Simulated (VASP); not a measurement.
# Cu2O (Cuprite): what each functional gives, and what it costs, part 3 of 6

How far up the ladder of functionals must one climb to get the gap of Cu2O (Cuprite) right? The start is a cell from a database of measured crystal structures.

VASP 6.6.1, plane waves and PAW; the level of theory is named at each step.

So far, least gap on mesh and path (eV): step 2 (bands, level LDA) 0.531; step 3 (bands, level PBEsol) 0.490; step 4 (bands, level PBE) 0.525; step 5 (bands, level r2SCAN) 0.752.

## 6. Bands with TB-mBJ

This step: TB-mBJ; plane waves and PAW (Cu, O) (VASP 6.6.1).

TB-mBJ is a local potential fitted to gaps: it costs far less than a hybrid but gives no energy.

Contents of INCAR:

```
SYSTEM = Cu2O
PREC = Accurate
ENCUT = 520
EDIFF = 1E-06
NELM = 150
ISMEAR = 0
SIGMA = 0.02
LREAL = .FALSE.
ALGO = Normal
METAGGA = MBJ
LASPH = .TRUE.
NBANDS = 44
LORBIT = 11
LWAVE = .FALSE.
LCHARG = .FALSE.
KPAR = 2
NCORE = 4
```

Contents of POSCAR:

```
Cu2O
1.0
    4.2685000000      0.0000000000      0.0000000000
    0.0000000000      4.2685000000      0.0000000000
    0.0000000000      0.0000000000      4.2685000000
Cu O
4 2
Direct
    0.2500000000      0.2500000000      0.2500000000
    0.2500000000      0.7500000000      0.7500000000
    0.7500000000      0.7500000000      0.2500000000
    0.7500000000      0.2500000000      0.7500000000
    0.0000000000      0.0000000000      0.0000000000
    0.5000000000      0.5000000000      0.5000000000
```

Contents of KPOINTS:

```
Automatic mesh
0
Gamma
3 3 3
0 0 0
```

Contents of KPOINTS_OPT:

```
Line mode
16
Line-mode
Reciprocal
  0.00000000   0.00000000   0.00000000 GAMMA
  0.00000000   0.50000000   0.00000000 X

  0.00000000   0.50000000   0.00000000 X
  0.50000000   0.50000000   0.00000000 M

  0.50000000   0.50000000   0.00000000 M
  0.00000000   0.00000000   0.00000000 GAMMA

  0.00000000   0.00000000   0.00000000 GAMMA
  0.50000000   0.50000000   0.50000000 R

  0.50000000   0.50000000   0.50000000 R
  0.00000000   0.50000000   0.00000000 X

  0.50000000   0.50000000   0.00000000 M
  0.50000000   0.50000000   0.50000000 R
```

Potentials, in the order of the species: Cu and O (PBE family, release 64).

Run with:

```sh
> mpirun -np 8 vasp_std
```

Numbers of over 12 decimals in the logs are rounded to 6 here.

What it wrote:

```text
[... set-up lines as in an earlier step ...]
 entering main loop
       N       E                     dE             d eps       ncg     rms          rms(c)
DAV:   1     0.937650335170E+03    0.93765E+03   -0.23257E+04   360   0.194E+03
DAV:   2     0.451912268780E+03   -0.48574E+03   -0.44796E+03   352   0.391E+02
DAV:   3     0.363938314187E+03   -0.87974E+02   -0.81312E+02   368   0.185E+02
DAV:   4     0.358416000418E+03   -0.55223E+01   -0.54172E+01   520   0.553E+01
[...]
DAV:  45     0.378950475470E+03    0.73146E-04   -0.24354E-09   176   0.565E-04    0.897E-05
DAV:  46     0.378950542614E+03    0.67144E-04   -0.15474E-09   176   0.325E-04    0.390E-05
DAV:  47     0.378950542347E+03   -0.26697E-06   -0.65539E-10   176   0.250E-04
   1 F= 0.37895054E+03 E0= 0.37895054E+03  d E =-.290921E-26
 Start KPOINTS_OPT (optional k-point list driver)
k-point batch [1-4\96]
       N       E                     dE             ncg
DAV:   1     0.276267327946E+04    0.22958E+04      352
DAV:   2     0.843704991355E+03   -0.19190E+04      352
DAV:   3     0.481165031186E+03   -0.36254E+03      372
DAV:   4     0.459455452380E+03   -0.21710E+02      468
DAV:   5     0.459138381226E+03   -0.31707E+00      472
DAV:   6     0.459131602475E+03   -0.67788E-02      528
DAV:   7     0.459131513390E+03   -0.89085E-04      504
DAV:   8     0.459131510839E+03   -0.25508E-05      440
DAV:   9     0.459131510751E+03   -0.87915E-07      280
[...]
k-point batch [93-96\96]
       N       E                     dE             ncg
DAV:   1     0.277299004286E+04   -0.53776E+04      352
DAV:   2     0.825761971900E+03   -0.19472E+04      352
DAV:   3     0.470286303915E+03   -0.35548E+03      364
DAV:   4     0.452227812034E+03   -0.18058E+02      456
DAV:   5     0.451879614393E+03   -0.34820E+00      480
DAV:   6     0.451867536037E+03   -0.12078E-01      508
DAV:   7     0.451867078729E+03   -0.45731E-03      552
DAV:   8     0.451867056929E+03   -0.21800E-04      356
DAV:   9     0.451867056818E+03   -0.11047E-06      304
```

Run time: 24 s. Hardware: 8 MPI ranks of Intel Xeon 6975P-C (Granite Rapids), shared host; peak memory 1.2 GiB; 2.5 min of CPU time.

From OUTCAR (step 6):

```text
  Total     -345.2254226   -345.2254226   -345.2254226     -0.0000000      0.0000000     -0.0000000
  in kB    -7111.9303540  -7111.9303540  -7111.9303540     -0.0000000      0.0000000     -0.0000000
  external PRESSURE =   -7111.9303540 kB  Pullay stress =       0.0000000 kB

 POSITION                                       TOTAL-FORCE (eV/Angst)
 -----------------------------------------------------------------------------------
      1.06713      1.06713      1.06713         0.000000      0.000000     -0.000000
      1.06713      3.20138      3.20138        -0.000000      0.000000     -0.000000
      3.20138      3.20138      1.06713         0.000000     -0.000000     -0.000000
      3.20138      1.06713      3.20138        -0.000000     -0.000000      0.000000
      0.00000      0.00000      0.00000        -0.000000      0.000000     -0.000000
      2.13425      2.13425      2.13425         0.000000      0.000000     -0.000000
 -----------------------------------------------------------------------------------
    total drift:                               -0.000000      0.000000      0.000000

  FREE ENERGIE OF THE ION-ELECTRON SYSTEM (eV)
  ---------------------------------------------------
  free  energy   TOTEN  =       378.9505423471 eV

  energy  without entropy=      378.9505423471  energy(sigma->0) =      378.95054235

[... 2 parts as in an earlier step ...]

[... 1 further part left out ...]
[key lines of the parts left out:]
E-fermi :   6.5261
```

This functional is a potential without an energy, so its energies, forces and stress mean nothing and are not read.

The electronic bands at the labelled points (eV, zero at the valence-band top; v1 is the highest filled band, c1 the lowest empty one):

```csv
point,v4,v3,v2,v1,c1,c2,c3,c4
Γ,-1.65,0.00,0.00,0.00,0.79,1.83,1.83,8.61
0.53 of the way,-1.70,-1.29,-0.14,-0.14,1.35,2.79,2.93,7.34
X,-1.45,-1.45,-0.30,-0.30,2.46,2.46,4.74,4.74
0.53 of the way,-1.49,-1.49,-0.47,-0.47,2.53,2.53,4.28,4.28
M,-1.47,-1.47,-0.59,-0.59,2.35,2.35,4.12,4.12
0.53 of the way,-1.70,-1.13,-0.49,-0.21,1.59,2.93,3.37,6.21
Γ,-1.65,0.00,0.00,0.00,0.79,1.83,1.83,8.61
0.47 of the way,-1.62,-0.81,-0.81,-0.37,1.95,3.46,3.46,5.36
R,-0.79,-0.55,-0.55,-0.55,2.90,2.90,2.90,5.28
0.53 of the way,-1.39,-1.27,-0.55,-0.50,2.64,3.06,3.64,4.91
X,-1.45,-1.45,-0.30,-0.30,2.46,2.46,4.74,4.74
jump to M,-1.47,-1.47,-0.59,-0.59,2.35,2.35,4.12,4.12
0.47 of the way,-1.05,-1.05,-0.69,-0.57,2.23,3.72,3.72,3.74
R,-0.79,-0.55,-0.55,-0.55,2.90,2.90,2.90,5.28
```

Of the projections kept (Cu, O), the largest for each band there; the rest of the weight can lie on other orbitals:

```csv
point,v4,v3,v2,v1,c1,c2,c3,c4
Γ,Cu 1.00,Cu 0.87,Cu 0.87,Cu 0.87,Cu 0.88,Cu 1.00,Cu 1.00,Cu 0.67
X,Cu 0.87,Cu 0.87,Cu 0.88,Cu 0.88,Cu 0.68,Cu 0.68,Cu 1.00,Cu 1.00
M,Cu 0.87,Cu 0.87,Cu 0.89,Cu 0.89,Cu 0.90,Cu 0.90,Cu 0.56,Cu 0.56
Γ,Cu 1.00,Cu 0.87,Cu 0.87,Cu 0.87,Cu 0.88,Cu 1.00,Cu 1.00,Cu 0.67
R,Cu 0.98,Cu 0.92,Cu 0.92,Cu 0.92,Cu 0.62,Cu 0.62,Cu 0.62,Cu 0.68
X,Cu 0.87,Cu 0.87,Cu 0.88,Cu 0.88,Cu 0.68,Cu 0.68,Cu 1.00,Cu 1.00
```

The gap is 0.79 eV, direct at Γ. Against LDA that is +0.26 eV; this run took 2.1 times the core time. The direct gap lies -1.38 eV from the measured 2.17 eV.

## 7. Bands with LAK

This step: LAK; plane waves and PAW (Cu, O) (VASP 6.6.1).

LAK is a meta-GGA built to open gaps without exact exchange.

Edit INCAR of step 6 so:

```diff
@@ -4,3 +4,3 @@
 EDIFF = 1E-06
-NELM = 150
+NELM = 100
 ISMEAR = 0
@@ -9,3 +9,3 @@
 ALGO = Normal
-METAGGA = MBJ
+METAGGA = LAK
 LASPH = .TRUE.
```

POSCAR is that of step 6.

KPOINTS is that of step 6.

KPOINTS_OPT is that of step 6.

Run with:

```sh
> mpirun -np 8 vasp_std
```

What it wrote:

```text
[... set-up lines as in an earlier step ...]
 entering main loop
       N       E                     dE             d eps       ncg     rms          rms(c)
DAV:   1     0.575593541359E+03    0.57559E+03   -0.23830E+04   372   0.199E+03
DAV:   2     0.932575220448E+02   -0.48234E+03   -0.44509E+03   352   0.398E+02
DAV:   3     0.758243065107E+01   -0.85675E+02   -0.79376E+02   392   0.184E+02
DAV:   4     0.240858269308E+01   -0.51738E+01   -0.51074E+01   500   0.561E+01
[...]
DAV:  18     0.325516964443E+02    0.21462E-05   -0.49056E-07   188   0.890E-03    0.281E-03
DAV:  19     0.325516998483E+02    0.34040E-05   -0.59417E-07   196   0.522E-03    0.351E-04
DAV:  20     0.325516997989E+02   -0.49441E-07   -0.29011E-07   188   0.595E-03
   1 F= 0.32551700E+02 E0= 0.32551700E+02  d E =-.251856E-42
 Start KPOINTS_OPT (optional k-point list driver)
k-point batch [1-4\96]
       N       E                     dE             ncg
DAV:   1     0.249617391203E+04    0.20293E+04      352
DAV:   2     0.528616954911E+03   -0.19676E+04      360
DAV:   3     0.159206981635E+03   -0.36941E+03      376
DAV:   4     0.137341500991E+03   -0.21865E+02      468
DAV:   5     0.137063008327E+03   -0.27849E+00      428
DAV:   6     0.137055340047E+03   -0.76683E-02      500
DAV:   7     0.137055118188E+03   -0.22186E-03      460
DAV:   8     0.137055106596E+03   -0.11592E-04      432
DAV:   9     0.137055105953E+03   -0.64243E-06      272
[...]
k-point batch [93-96\96]
       N       E                     dE             ncg
DAV:   1     0.250414789482E+04   -0.56464E+04      352
DAV:   2     0.508466270354E+03   -0.19957E+04      352
DAV:   3     0.145181908849E+03   -0.36328E+03      360
DAV:   4     0.126919336307E+03   -0.18263E+02      464
[...]
DAV:   8     0.126628784265E+03   -0.15223E-04      360
DAV:   9     0.126628783212E+03   -0.10528E-05      344
DAV:  10     0.126628783151E+03   -0.61083E-07      252
```

Run time: 40 s. Hardware: 8 MPI ranks; peak memory 1.1 GiB.

From OUTCAR (step 7):

```text
  Total        3.3221325      3.3221325      3.3221325      0.0000000      0.0000000      0.0000000
  in kB       68.4386871     68.4386871     68.4386871      0.0000000      0.0000000      0.0000000
  external PRESSURE =      68.4386871 kB  Pullay stress =       0.0000000 kB

 POSITION                                       TOTAL-FORCE (eV/Angst)
 -----------------------------------------------------------------------------------
      1.06713      1.06713      1.06713        -0.000000     -0.000000      0.000000
      1.06713      3.20138      3.20138        -0.000000      0.000000     -0.000000
      3.20138      3.20138      1.06713         0.000000      0.000000      0.000000
      3.20138      1.06713      3.20138         0.000000      0.000000      0.000000
      0.00000      0.00000      0.00000         0.000000     -0.000000     -0.000000
      2.13425      2.13425      2.13425         0.000000     -0.000000     -0.000000
 -----------------------------------------------------------------------------------
    total drift:                               -0.000000      0.000000      0.000000

  FREE ENERGIE OF THE ION-ELECTRON SYSTEM (eV)
  ---------------------------------------------------
  free  energy   TOTEN  =        32.5516997989 eV

  energy  without entropy=       32.5516997989  energy(sigma->0) =       32.55169980

[... 2 parts as in an earlier step ...]

[... 1 further part left out ...]
[key lines of the parts left out:]
E-fermi :   5.1146
```

At this level the cell is under a pressure of 6.8 GPa, so at these settings it is away from equilibrium.

Electronic bands along the path, in eV, zero at the valence-band top; v1 is the highest filled band, c1 the lowest empty one:

```csv
point,v4,v3,v2,v1,c1,c2,c3,c4
Γ,-1.67,0.00,0.00,0.00,0.92,1.69,1.69,8.62
0.53 of the way,-1.65,-1.41,-0.16,-0.16,1.52,2.68,3.03,7.26
X,-1.33,-1.33,-0.35,-0.35,2.66,2.66,4.66,4.66
0.53 of the way,-1.38,-1.38,-0.52,-0.52,2.65,2.65,4.34,4.34
M,-1.34,-1.34,-0.64,-0.64,2.37,2.37,4.29,4.29
0.53 of the way,-1.62,-1.22,-0.54,-0.23,1.76,2.93,3.45,6.15
Γ,-1.67,0.00,0.00,0.00,0.92,1.69,1.69,8.62
0.47 of the way,-1.57,-0.88,-0.88,-0.38,2.12,3.51,3.51,5.38
R,-0.86,-0.60,-0.60,-0.60,2.88,2.88,2.88,5.41
0.53 of the way,-1.38,-1.21,-0.59,-0.57,2.72,3.25,3.60,4.96
X,-1.33,-1.33,-0.35,-0.35,2.66,2.66,4.66,4.66
jump to M,-1.34,-1.34,-0.64,-0.64,2.37,2.37,4.29,4.29
0.47 of the way,-1.05,-1.05,-0.74,-0.62,2.18,3.79,3.79,3.85
R,-0.86,-0.60,-0.60,-0.60,2.88,2.88,2.88,5.41
```

Of the projections kept (Cu, O), the largest for each band there; the rest of the weight can lie on other orbitals:

```csv
point,v4,v3,v2,v1,c1,c2,c3,c4
Γ,Cu 1.00,Cu 0.87,Cu 0.87,Cu 0.87,Cu 0.88,Cu 1.00,Cu 1.00,Cu 0.66
X,Cu 0.84,Cu 0.84,Cu 0.88,Cu 0.88,Cu 0.67,Cu 0.67,Cu 1.00,Cu 1.00
M,Cu 0.84,Cu 0.84,Cu 0.89,Cu 0.89,Cu 0.90,Cu 0.90,Cu 0.55,Cu 0.55
Γ,Cu 1.00,Cu 0.87,Cu 0.87,Cu 0.87,Cu 0.88,Cu 1.00,Cu 1.00,Cu 0.66
R,Cu 0.98,Cu 0.92,Cu 0.92,Cu 0.92,Cu 0.60,Cu 0.60,Cu 0.60,Cu 0.66
X,Cu 0.84,Cu 0.84,Cu 0.88,Cu 0.88,Cu 0.67,Cu 0.67,Cu 1.00,Cu 1.00
```

The gap is 0.92 eV, direct at Γ. Against LDA that is +0.39 eV; this run took 3.5 times the core time. The direct gap lies -1.25 eV from the measured 2.17 eV.

## 8. Starting orbitals for the hybrid

This step: PBE; plane waves and PAW (Cu, O) (VASP 6.6.1).

A hybrid converges badly from random orbitals, so a cheap semilocal run writes a WAVECAR on the same mesh first.

Contents of INCAR:

```
SYSTEM = Cu2O
PREC = Accurate
ENCUT = 520
EDIFF = 1E-05
NELM = 100
ISMEAR = 0
SIGMA = 0.02
LREAL = .FALSE.
ALGO = Normal
GGA = PE
NBANDS = 34
LASPH = .TRUE.
LORBIT = 11
LWAVE = .TRUE.
LCHARG = .FALSE.
KPAR = 2
NCORE = 4
```

POSCAR is that of step 7.

KPOINTS is that of step 7.

Run with:

```sh
> mpirun -np 8 vasp_std
```

What it wrote:

```text
[... set-up lines as in an earlier step ...]
 entering main loop
       N       E                     dE             d eps       ncg     rms          rms(c)
DAV:   1     0.515799589548E+03    0.51580E+03   -0.25136E+04   272   0.256E+03
DAV:   2     0.532533692877E+02   -0.46255E+03   -0.44905E+03   280   0.459E+02
DAV:   3    -0.282773009564E+02   -0.81531E+02   -0.78704E+02   360   0.216E+02
DAV:   4    -0.332791160442E+02   -0.50018E+01   -0.49307E+01   402   0.620E+01
DAV:   5    -0.333378235018E+02   -0.58707E-01   -0.58652E-01   366   0.819E+00    0.184E+01
DAV:   6    -0.303042944432E+02    0.30335E+01   -0.60338E+01   360   0.144E+02    0.122E+01
DAV:   7    -0.271669579159E+02    0.31373E+01   -0.14796E+01   350   0.917E+01    0.326E+00
DAV:   8    -0.272611335233E+02   -0.94176E-01   -0.17768E+00   342   0.795E+00    0.164E+00
DAV:   9    -0.272375258952E+02    0.23608E-01   -0.91267E-02   358   0.426E+00    0.578E-01
DAV:  10    -0.272328173222E+02    0.47086E-02   -0.36058E-02   366   0.295E+00    0.289E-01
DAV:  11    -0.272317150744E+02    0.11022E-02   -0.81352E-03   404   0.110E+00    0.860E-02
DAV:  12    -0.272315988082E+02    0.11627E-03   -0.11532E-03   374   0.354E-01    0.214E-02
DAV:  13    -0.272316129067E+02   -0.14099E-04   -0.15160E-04   342   0.166E-01    0.993E-03
DAV:  14    -0.272316110405E+02    0.18663E-05   -0.98221E-06   154   0.713E-02
   1 F= -.27231611E+02 E0= -.27231611E+02  d E =-.746893E-12
 writing wavefunctions
```

It took 2.4 s on 8 MPI ranks; peak memory 0.96 GiB.

From OUTCAR (step 8):

```text
   k-points           NKPTS =      4   k-points in BZ     NKDIM =      4   number of bands    NBANDS=     34

   NELECT =      56.0000    total number of electrons

 E-fermi :   4.8117

 k-point     1 :       0.0000    0.0000    0.0000
  band No.  band energies     occupation
    ...
     24       3.1532      2.00000
     25       3.1532      2.00000
     26       4.7196      2.00000
     27       4.7196      2.00000
     28       4.7196      2.00000
     29       5.2453      0.00000
     30       5.9803      0.00000
     31       5.9803      0.00000
     32      12.6299      0.00000
     33      12.6299      0.00000
    ...

  Total        1.7450321      1.7450321      1.7450321      0.0000000      0.0000000     -0.0000000
  in kB       35.9491100     35.9491100     35.9491100      0.0000000      0.0000000     -0.0000000
  external PRESSURE =      35.9491100 kB  Pullay stress =       0.0000000 kB

 POSITION                                       TOTAL-FORCE (eV/Angst)
 -----------------------------------------------------------------------------------
      1.06713      1.06713      1.06713         0.000000      0.000000     -0.000000
      1.06713      3.20138      3.20138         0.000000     -0.000000      0.000000
      3.20138      3.20138      1.06713        -0.000000     -0.000000      0.000000
      3.20138      1.06713      3.20138         0.000000      0.000000     -0.000000
      0.00000      0.00000      0.00000        -0.000000      0.000000      0.000000
      2.13425      2.13425      2.13425        -0.000000      0.000000      0.000000
 -----------------------------------------------------------------------------------
    total drift:                               -0.000000      0.000000      0.000000

  FREE ENERGIE OF THE ION-ELECTRON SYSTEM (eV)
  ---------------------------------------------------
  free  energy   TOTEN  =       -27.2316110405 eV

  energy  without entropy=      -27.2316110405  energy(sigma->0) =      -27.23161104

[... 8 parts as in an earlier step ...]

[... 6 further parts left out ...]
```

The gap is read on the k-mesh alone, so it is an upper bound where the band edges lie off the mesh. At this level the cell is under a pressure of 3.6 GPa, so at these settings it is away from equilibrium.

A gap read on the k-mesh alone can miss the band edges.

Numbers from this step:

| Property | Result |
| --- | --- |
| SCF cycles | 14 |
| bands | 34 |
| free energy (TOTEN) | -27.23 eV |
| Fermi energy | 4.812 eV |
| pressure | 3.595 GPa |
| gap on the k-mesh | 0.5257 eV |
| least direct gap on the k-mesh | 0.5257 eV |

(Part 3 of 6 ends here.)

[Lines on the potential files, build, host, timing and source positions are cut from VASP's logs without a mark.]

[Logs are printed without paths, hosts, clocks, repeated set-up lines and the standing remarks that a program may print on its own settings, such as how far it seeks lower states.]

[Hosts, paths, dates, database ids (printed as entryN), source tags and the programs' standing remarks are cut or masked in the printed files.]

[A measured line is paired with the nearest computed mode of its activity, which favours agreement.]

[In band tables of VASP the shares of atoms and orbitals are scaled to a sum of 1 inside the atoms' spheres.]
